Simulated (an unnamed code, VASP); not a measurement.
# Si (Fd-3m): VASP beside the unnamed code

Wanted: the spread between two codes on one cell, functional and k mesh. The cell is taken from a series of runs on this material, whose earlier steps may have relaxed, scaled, displaced or heated it; both programs get it as it stands.

Program: the unnamed code. Level of theory: plane waves, with VASP 6.6.1 beside it; HSE06. Results are calculated unless marked as measured.

In doubt: a hybrid run on one k-point (step 2), which bears on gaps, levels and energies.

### 1. Set-up

Symmetry: Fd-3m, No. 227, cubic system. Conventional cell: a = 5.433 Å, b = 5.433 Å, c = 5.433 Å, α = 90.00°, β = 90.00°, γ = 90.00°. Nearest to Si lie 4 Si at 2.35 Å.

### 2. The unnamed code: single point, HSE06

The unnamed code runs on its PAW soft_1 files.

With cell and atoms fixed, the geometry can't cause a difference; cores, projectors, grids and the points listed under the comparison can.

Input file input.yaml:

```yaml
crystal:
  lattice:
    - [-5.43347714, 5.43347714, 5.43347714]
    - [5.43347714, -5.43347714, 5.43347714]
    - [5.43347714, 5.43347714, -5.43347714]
  atoms:
    - { symbol: Si, position: [0.0, 0.0, 0.25] }
    - { symbol: Si, position: [0.0, 0.25, 0.0] }
    - { symbol: Si, position: [0.0, 0.5, 0.75] }
    - { symbol: Si, position: [0.0, 0.75, 0.5] }
    - { symbol: Si, position: [0.25, 0.0, 0.0] }
    - { symbol: Si, position: [0.25, 0.25, 0.75] }
    - { symbol: Si, position: [0.25, 0.5, 0.5] }
    - { symbol: Si, position: [0.25, 0.75, 0.25] }
    - { symbol: Si, position: [0.5, 0.0, 0.75] }
    - { symbol: Si, position: [0.5, 0.25, 0.5] }
    - { symbol: Si, position: [0.5, 0.5, 0.25] }
    - { symbol: Si, position: [0.5, 0.75, 0.0] }
    - { symbol: Si, position: [0.75, 0.0, 0.5] }
    - { symbol: Si, position: [0.75, 0.25, 0.25] }
    - { symbol: Si, position: [0.75, 0.5, 0.0] }
    - { symbol: Si, position: [0.75, 0.75, 0.75] }
    - { symbol: Si, position: [0.0, 0.0, 0.5] }
    - { symbol: Si, position: [0.0, 0.25, 0.25] }
    - { symbol: Si, position: [0.0, 0.5, 0.0] }
    - { symbol: Si, position: [0.0, 0.75, 0.75] }
    - { symbol: Si, position: [0.25, 0.0, 0.25] }
    - { symbol: Si, position: [0.25, 0.25, 0.0] }
    - { symbol: Si, position: [0.25, 0.5, 0.75] }
    - { symbol: Si, position: [0.25, 0.75, 0.5] }
    - { symbol: Si, position: [0.5, 0.0, 0.0] }
    - { symbol: Si, position: [0.5, 0.25, 0.75] }
    - { symbol: Si, position: [0.5, 0.5, 0.5] }
    - { symbol: Si, position: [0.5, 0.75, 0.25] }
    - { symbol: Si, position: [0.75, 0.0, 0.75] }
    - { symbol: Si, position: [0.75, 0.25, 0.5] }
    - { symbol: Si, position: [0.75, 0.5, 0.25] }
    - { symbol: Si, position: [0.75, 0.75, 0.0] }
basis:
  ecutwfc: 420.0
  ecutrho_ratio: 4
  xc_grid: 2
  fft_grid_basis: typed
  precision: f64
kpoints:
  mp_grid: { grid: [1, 1, 1] }
hamiltonian:
  xc: hse06
  pseudopotentials: { kind: paw, paw: { folder: soft_1, Si: "soft_1/Si.paw" } }
scf:
  max_iter: 100
  occupations: { method: fixed }
checkpoint:
  write: "../host.hyb.run"
  compress: false
  write_wavefunctions: true
  write_every: 100000
```

Launch:

```bash
dft run input.yaml --threads 8 --pin off --max-ram 18841MiB --backend cpu --events-out ev --progress --plain --runs-dir out
```

Numbers of over 12 decimals in the logs are rounded to 6 here.

The log of the run:

```text
exact exchange: scf.exx.singularity resolves to wigner_seitz, which cuts the screened interaction at the faces of the exchange supercell's Wigner-Seitz cell, so that each pair interacts once, at the shortest of its separations (the periodic images that this leaves out come, for a point-like exchange hole, to about 0.020 eV on a filled level). The cut falls within the interaction's reach, and what an exchange supercel [...]
Engine: dft, aarch64-unknown-linux-gnu
Pseudopotentials: kind: paw
Pseudopotential: Si, paw, valence charge 4, recommended cutoff 420 eV (normal), soft_1/Si.paw
Functional definition: HSE06
  parameter a = 0.25
  parameter omega = 0.11/bohr
  exchange = pbe_x - a*pbe_x_sr(omega) + a*exact_x_sr(omega)
  correlation = pbe_c
davidson cushion auto → on  (no smearing: the cushion is to keep the highest requested band from converging to the state above it; pin scf.eigensolver.cushion to override)
Crystal: 32 atoms, lattice volume = 641.643 Å³
Basis set: ecut = 420 eV, 12527 PW (Γ), exchange–correlation on 128×128×128 points (8 copies of the dense FFT grid, shifted against one another)
Bands: 96, of which v1, the nominal top of the filled ones, is band 64 counted from 1 (63 counted from 0)
Symmetry: 768 space group operations
Space group: Fd-3m (ITA 227), of the structure as read, at distance tolerance 8.6e-5 Å
k-points: 1
Non-local potential: Si, projectors of the file, l = 0: 2, l = 1: 2, l = 2: 1
PAW form: soft (Blöchl's): semilocal exchange-correlation on the pseudo side does not see the compensation charge
PAW frozen core: Si, regenerated for the run's functional, and the local potential with it (the file was generated under x = pbe(κ = 0.804, μ = 0.219515), c = pbe(β = 0.066725))
PAW one-centre angular grid: Si, 110 points (default); XC on 64 Gauss nodes
Initial density: superposition of atomic densities (chi_scale 0.1, normalization cell)
Initial wavefunctions: pseudopotential atomic-orbital guess
Functional: x = pbe(κ = 0.804, μ = 0.219515), c = pbe(β = 0.066725), warm-up for x = pbe(κ = 0.804, μ = 0.219515) + 0.25 (exact − pbe) at short range (hse, ω = 0.207870 Å⁻¹), c = pbe(β = 0.066725); HSE06 as pw.x's `hse` composes it (authors' and Libxc's form: `xc: wpbeh`)
SCF iter   1: F=—  HF=-20344.237613 eV  |F-HF|=—  |Δ(HF+E_count)|=         —  Δρ=4.97e-2  dr2=1.45e1  ethr=1.00e-1  ⟨swp⟩=5.0  Hψ=379  notcnv=0
preconditioner: auto → none  [insulator: Δε(μ)=1.021 eV  Ē_g=8.064 eV  n_scr=86 (ndim 8)  ℏωp=16.6 eV  f_vac=0.000]
SCF iter   2: F=—  HF=-20341.356413 eV  |F-HF|=—  |Δ(HF+E_count)|=    2.88e0  Δρ=2.28e-2  dr2=2.67e0  ethr=1.14e-2  ⟨swp⟩=3.0  Hψ=215  notcnv=0
iter 3 solved again at ethr=3.04e-6 eV; its pass at ethr=2.09e-3 eV (dr2=3.89e-3 eV) is discarded
SCF iter   3: F=—  HF=-20340.971965 eV  |F-HF|=—  |Δ(HF+E_count)|=   3.84e-1  Δρ=1.33e-3  dr2=7.72e-3  ethr=3.04e-6  ⟨swp⟩=7.0  Hψ=698  notcnv=0  defer=7
eigensolver tolerance schedule calibrated: the retry pair's looser diagonalisation under-reported the residual by θ = 0.50 (0.17/decade); ethr = c·dr2/N_el runs at the constant in force after the calibration composes with the one it found (an armed cap, an earlier calibration), c = 3.3e-2
SCF iter   4: F=—  HF=-20340.975536 eV  |F-HF|=—  |Δ(HF+E_count)|=   3.57e-3  Δρ=2.89e-4  dr2=3.46e-4  ethr=1.97e-6  ⟨swp⟩=5.0  Hψ=322  notcnv=0  defer=5
SCF iter   5: F=-20340.975893 eV  HF=-20340.975891 eV  |F-HF|=2.07e-6  |Δ(HF+E_count)|=   3.55e-4  Δρ=2.08e-5  dr2=1.57e-6  ethr=8.84e-8  ⟨swp⟩=7.0  Hψ=348  notcnv=0
SCF 1 stopped early in 5 iterations: F = -20340.975893 eV  dr2 = 1.57e-6
  greatest PAW one-centre occupation: 0.613 electrons in one spin orbital (limit 2), on the Si atom at site 31 (counted from 0), in its partial waves of l = 0
Initial density: handed on by an earlier stage of this run
Initial wavefunctions: those handed on with the density
Functional: x = pbe(κ = 0.804, μ = 0.219515) + 0.25 (exact − pbe) at short range (hse, ω = 0.207870 Å⁻¹), c = pbe(β = 0.066725); HSE06 as pw.x's `hse` composes it (authors' and Libxc's form: `xc: wpbeh`)
Exchange kernel: α = 0.2500, screened, ω = 0.2079 Å⁻¹, Wigner–Seitz truncation, v(0) = 838.9621 eV·Å³, q-mesh 1×1×1, nearest image of the exchange supercell L = 9.41 Å, pair-density grid 32×32×32, without the augmentation charges, whose exchange is taken in its separable form (sized by the pseudopotential files, 54×54×54 at the most)
Frozen-core exchange: fock
SCF iter   1: F=—  HF=-20357.132161 eV  |F-HF|=—  |Δ(HF+E_count)|=         —  Δρ=3.05e-3  dr2=4.69e-2  ethr=1.23e-8  ⟨swp⟩=11.0  Hψ=791  notcnv=0
preconditioner: auto → none  [insulator: Δε(μ)=1.304 eV  Ē_g=9.221 eV  n_scr=86 (ndim 8)  ℏωp=16.6 eV  f_vac=0.000]
SCF iter   2: F=—  HF=-20357.107436 eV  |F-HF|=—  |Δ(HF+E_count)|=   2.47e-2  Δρ=1.07e-3  dr2=6.76e-3  ethr=1.23e-8  ⟨swp⟩=8.0  Hψ=503  notcnv=0
SCF iter   3: F=—  HF=-20357.156655 eV  |F-HF|=—  |Δ(HF+E_count)|=   4.92e-2  Δρ=2.65e-4  dr2=3.23e-4  ethr=1.23e-8  ⟨swp⟩=8.0  Hψ=546  notcnv=0
SCF iter   4: F=—  HF=-20357.156568 eV  |F-HF|=—  |Δ(HF+E_count)|=   8.70e-5  Δρ=3.84e-5  dr2=1.28e-4  ethr=1.23e-8  ⟨swp⟩=4.0  Hψ=364  notcnv=0
SCF iter   5: F=-20357.157784 eV  HF=-20357.157801 eV  |F-HF|=1.71e-5  |Δ(HF+E_count)|=   1.23e-3  Δρ=8.06e-5  dr2=3.56e-5  ethr=2.48e-9  ⟨swp⟩=7.0  Hψ=459  notcnv=0
SCF 2 stopped early in 5 iterations: F = -20357.157784 eV  dr2 = 3.56e-5
  greatest PAW one-centre occupation: 0.619 electrons in one spin orbital (limit 2), on the Si atom at site 31 (counted from 0), in its partial waves of l = 0
hybrid outer 1: dexx = +5.943e-2 eV, tail = 9.48e-5 eV
Exchange kernel: α = 0.2500, screened, ω = 0.2079 Å⁻¹, Wigner–Seitz truncation, v(0) = 838.9621 eV·Å³, q-mesh 1×1×1, nearest image of the exchange supercell L = 9.41 Å, pair-density grid 32×32×32, without the augmentation charges, whose exchange is taken in its separable form (sized by the pseudopotential files, 54×54×54 at the most)
Frozen-core exchange: fock
SCF iter   1: F=—  HF=-20357.157313 eV  |F-HF|=—  |Δ(HF+E_count)|=         —  Δρ=2.25e-5  dr2=3.47e-6  ethr=3.70e-7  ⟨swp⟩=2.0  Hψ=212  notcnv=0
preconditioner: auto → none  [insulator: Δε(μ)=1.343 eV  Ē_g=9.236 eV  n_scr=86 (ndim 8)  ℏωp=16.6 eV  f_vac=0.000]
iter 2 solved again at ethr=1.63e-11 eV; its pass at ethr=2.67e-9 eV (dr2=2.08e-8 eV) is discarded
SCF iter   2: F=-20357.157312 eV  HF=-20357.157312 eV  |F-HF|=6.22e-9  |Δ(HF+E_count)|=   9.23e-7  Δρ=2.76e-6  dr2=7.88e-8  ethr=1.63e-11  ⟨swp⟩=5.0  Hψ=585  notcnv=0
SCF 3 converged in 2 iterations: F = -20357.157312 eV  dr2 = 7.88e-8
  greatest PAW one-centre occupation: 0.619 electrons in one spin orbital (limit 2), on the Si atom at site 15 (counted from 0), in its partial waves of l = 0
hybrid outer 2: dexx = +3.017e-7 eV, tail = 1.59e-7 eV, Δε = 9.89e-4 eV (about 1.39e-4 eV left of the loop's levels)
WARN: the filled states extend beyond the cell (their overlap across the Brillouin zone is 0.363, against 0 in a metal and nearly 1 for localised states). With one k-point a hybrid's gap, moments and forces can then be wrong. Use a denser k-mesh, or a larger cell for a defect
hybrid SCF converged: 2 outer / 7 inner (+5 warm-up), last move |dexx| = 3.02e-7 eV, tail = 1.59e-7 eV
Stability not checked: this state was not tested for a lower state beside it, because the functional holds exact exchange (a hybrid, or Hartree-Fock), whose exchange loop this test does not read (fock_operator; see scf.lower_state_search)
Free energy (F): -20357.157312 eV
Frozen-core exchange: fock
Harris-Foulkes:  -20357.157312 eV  (|F-HF|=6.22e-9)
Internal energy: -20357.157312 eV  (E = F + TS)
E sigma→0 (E₀):  -20357.157312 eV
Fermi energy:    5.872182 eV
--- Per-component energies (eV) ---
  E_band       = 46.377517
  E_kinetic    = 1316.730314
  E_local      = -786.210922  (includes V_loc(G=0)·N_el)
  E_nonlocal   = 714.091074
  E_hartree    = 246.586304
  E_xc         = -1472.104459
  E_vxc        = -1248.214399  (∫ρ·V_xc dr)
  E_exx        = -180.149730  (= α·E_x^exact, valence–valence)
  E_paw        = -16539.569278  (= ΣΔE_a)
  E_vpaw       = -82.893238  (= ΣTr[D̂ρ^β])
  E_aug_tail   = 0.001206  (compensation charges beyond the density's cutoff)
  E_ewald      = -3654.640096
  E_core_change = -1.891724  (= ΣΔE_core)
  E_smearing   = -0.000000  (= −TS)
  E_closure    = -0.000000  (closes the sum)
  Σ components = -20357.157312   (vs F -20357.157312, Δ=0.00e0)
--- Band table (eV) ---
  k-point 0: bands = [... 60 lower, 4.4341, 5.8722, 5.8722, 5.8722, 7.2148, 7.2148, 7.2148, 7.2148, ... 19 higher]
  guard bands above this table: 9 of the run's 96 bands. The solve was not asked for them (output.publish_guard_bands: true or output.eigenvalues: true publishes all)
```

Run time: 6 s. Hardware: 8 threads of Arm Neoverse V2, shared host; peak memory 0.79 GiB.

In the SCF lines HF is the Harris–Foulkes energy and dr2 the Hartree energy of the density residual, in eV; the loop may stop once dr2 is under the threshold and the program's other checks hold. Hψ counts applications of the Hamiltonian.

### 3. VASP: single point, HSE06

The same cell, functional and mesh now go to VASP, with its own data sets.

Lines of VASP's logs that name or quote its potential files are left out.

The run reads the wave functions of an earlier VASP run, which isn't shown here.

Input file INCAR:

```
SYSTEM = Si
PREC = Accurate
ENCUT = 400
EDIFF = 1E-06
NELM = 100
ISMEAR = 0
SIGMA = 0.01
LREAL = Auto
ALGO = Normal
LHFCALC = .TRUE.
AEXX = 0.25
GGA = PE
HFSCREEN = 0.208
LASPH = .TRUE.
NBANDS = 86
PRECFOCK = Fast
LORBIT = 11
LWAVE = .FALSE.
LCHARG = .FALSE.
ISIF = 2
```

Input file POSCAR:

```
Si
1.0
   -5.4334771400      5.4334771400      5.4334771400
    5.4334771400     -5.4334771400      5.4334771400
    5.4334771400      5.4334771400     -5.4334771400
Si
32
Direct
    0.0000000000      0.0000000000      0.2500000000
    0.0000000000      0.2500000000      0.0000000000
    0.0000000000      0.5000000000      0.7500000000
    0.0000000000      0.7500000000      0.5000000000
    0.2500000000      0.0000000000      0.0000000000
    0.2500000000      0.2500000000      0.7500000000
    0.2500000000      0.5000000000      0.5000000000
    0.2500000000      0.7500000000      0.2500000000
    0.5000000000      0.0000000000      0.7500000000
    0.5000000000      0.2500000000      0.5000000000
    0.5000000000      0.5000000000      0.2500000000
    0.5000000000      0.7500000000      0.0000000000
    0.7500000000      0.0000000000      0.5000000000
    0.7500000000      0.2500000000      0.2500000000
    0.7500000000      0.5000000000      0.0000000000
    0.7500000000      0.7500000000      0.7500000000
    0.0000000000      0.0000000000      0.5000000000
    0.0000000000      0.2500000000      0.2500000000
    0.0000000000      0.5000000000      0.0000000000
    0.0000000000      0.7500000000      0.7500000000
    0.2500000000      0.0000000000      0.2500000000
    0.2500000000      0.2500000000      0.0000000000
    0.2500000000      0.5000000000      0.7500000000
    0.2500000000      0.7500000000      0.5000000000
    0.5000000000      0.0000000000      0.0000000000
    0.5000000000      0.2500000000      0.7500000000
    0.5000000000      0.5000000000      0.5000000000
    0.5000000000      0.7500000000      0.2500000000
    0.7500000000      0.0000000000      0.7500000000
    0.7500000000      0.2500000000      0.5000000000
    0.7500000000      0.5000000000      0.2500000000
    0.7500000000      0.7500000000      0.0000000000
```

Input file KPOINTS:

```
Automatic mesh
0
Gamma
1 1 1
0 0 0
```

The projector-augmented-wave data sets are Si (PBE family, release 64).

Launch:

```bash
export OMP_NUM_THREADS=3
mpirun -np 1 vasp_gam
```

The log of the run:

```text
[banner, memory and clock lines left out]
running    1 mpi-ranks, on    1 nodes
[...]
Offloading initialized ...    1 GPUs detected
[...]
LDA part: xc-table for (Slater+PW92), standard interpolation
 found WAVECAR, reading the header
 POSCAR, INCAR and KPOINTS ok, starting setup
[...]
reading WAVECAR
 the WAVECAR file was read successfully
 initial charge from wavefunction
 entering main loop
       N       E                     dE             d eps       ncg     rms          rms(c)
DAV:   1    -0.197163079548E+03   -0.19716E+03   -0.60673E+00   172   0.754E+00    0.141E+01
DAV:   2    -0.197203248773E+03   -0.40169E-01   -0.12058E-01   194   0.105E+00    0.908E+00
DAV:   3    -0.197197005860E+03    0.62429E-02   -0.43323E-03   194   0.169E-01    0.541E+00
DAV:   4    -0.197194136572E+03    0.28693E-02   -0.72164E-04   172   0.751E-02    0.313E+00
[...]
DAV:   9    -0.197192670394E+03    0.10089E-04   -0.44893E-06   156   0.588E-03    0.185E-01
DAV:  10    -0.197192669182E+03    0.12126E-05   -0.13199E-06    86   0.325E-03    0.106E-01
DAV:  11    -0.197192669745E+03   -0.56311E-06   -0.58832E-07    86   0.218E-03
   1 F= -.19719267E+03 E0= -.19719267E+03  d E =-.374607E-11
```

Hardware: 1 × NVIDIA H100 80GB HBM3 (shared with other runs) with 1 MPI rank × 3 threads of AMD EPYC 7R13 (Zen 3), shared host.

Parts of OUTCAR (step 3):

```text
  Total        3.4375699      3.4375699      3.4375699     -0.0000000     -0.0000000      0.0000000
  in kB        8.5835827      8.5835827      8.5835827     -0.0000000     -0.0000000      0.0000000
  external PRESSURE =       8.5835827 kB  Pullay stress =       0.0000000 kB

 POSITION                                       TOTAL-FORCE (eV/Angst)
 -----------------------------------------------------------------------------------
      1.35837      1.35837     -1.35837        -0.000000     -0.000000      0.000000
      1.35837     -1.35837      1.35837        -0.000000     -0.000000      0.000000
      6.79185      1.35837     -1.35837        -0.000000     -0.000000      0.000000
      6.79185     -1.35837      1.35837        -0.000000     -0.000000      0.000000
     -1.35837      1.35837      1.35837        -0.000000     -0.000000      0.000000
      4.07511      4.07511     -1.35837        -0.000000     -0.000000      0.000000
      4.07511      1.35837      1.35837        -0.000000     -0.000000      0.000000
      4.07511     -1.35837      4.07511        -0.000000     -0.000000      0.000000
      1.35837      6.79185     -1.35837        -0.000000     -0.000000      0.000000
      1.35837      4.07511      1.35837        -0.000000     -0.000000      0.000000
      1.35837      1.35837      4.07511        -0.000000     -0.000000      0.000000
      1.35837     -1.35837      6.79185        -0.000000     -0.000000      0.000000
     -1.35837      6.79185      1.35837        -0.000000     -0.000000      0.000000
     -1.35837      4.07511      4.07511        -0.000000     -0.000000      0.000000
[...]
-----------------------------------------------------------------------------------
    total drift:                                0.000000     -0.000001     -0.000000

  FREE ENERGIE OF THE ION-ELECTRON SYSTEM (eV)
  ---------------------------------------------------
  free  energy   TOTEN  =      -197.1926697449 eV

  energy  without entropy=     -197.1926697449  energy(sigma->0) =     -197.19266974

[... 3 further parts left out ...]
[key lines of the parts left out:]
E-fermi :   5.4841
```

The run ends at a pressure of 0.86 GPa.

### 4. Comparison

Known differences besides the potentials themselves: exact exchange at q = 0 is treated differently, which shows on coarse meshes; VASP keeps PBE cores, the unnamed code makes them for the functional; fixed occupations in the unnamed code, narrow Gaussian smearing in VASP; the cutoff is 420 eV in the unnamed code and 400 eV in VASP (PREC = Accurate, projectors in real space); VASP takes a coarser grid for exact exchange (PRECFOCK = Fast). Total energies have different zeros and are not compared.

The two programs side by side:

| quantity | unnamed code | VASP | difference |
| --- | --- | --- | --- |
| gap on the k mesh (eV) | 1.343 | 1.392 | -0.049 |

A gap on the mesh is an upper bound, since the band edges may lie between its points.

### 5. Results

| Item | Value |
| --- | --- |
| difference in gap on the k mesh (single point, HSE06) | -0.049 eV |

What this shows: The difference in gap on the k mesh is -0.049 eV (single point, HSE06), within the 0.08 eV picked in this series as the mark of a large difference. How closely two codes agree says nothing of how well the functional describes the real material.

[Lines on the potential files, build, host, timing and source positions are cut from VASP's logs without a mark.]

[Logs are printed without paths, hosts, clocks, repeated set-up lines and the standing remarks that a program may print on its own settings, such as how far it seeks lower states.]

[Hosts, paths, dates, database ids (printed as entryN), source tags and the programs' standing remarks are cut or masked in the printed files.]

[VASP runs that did not converge can be left out without a line of their own.]
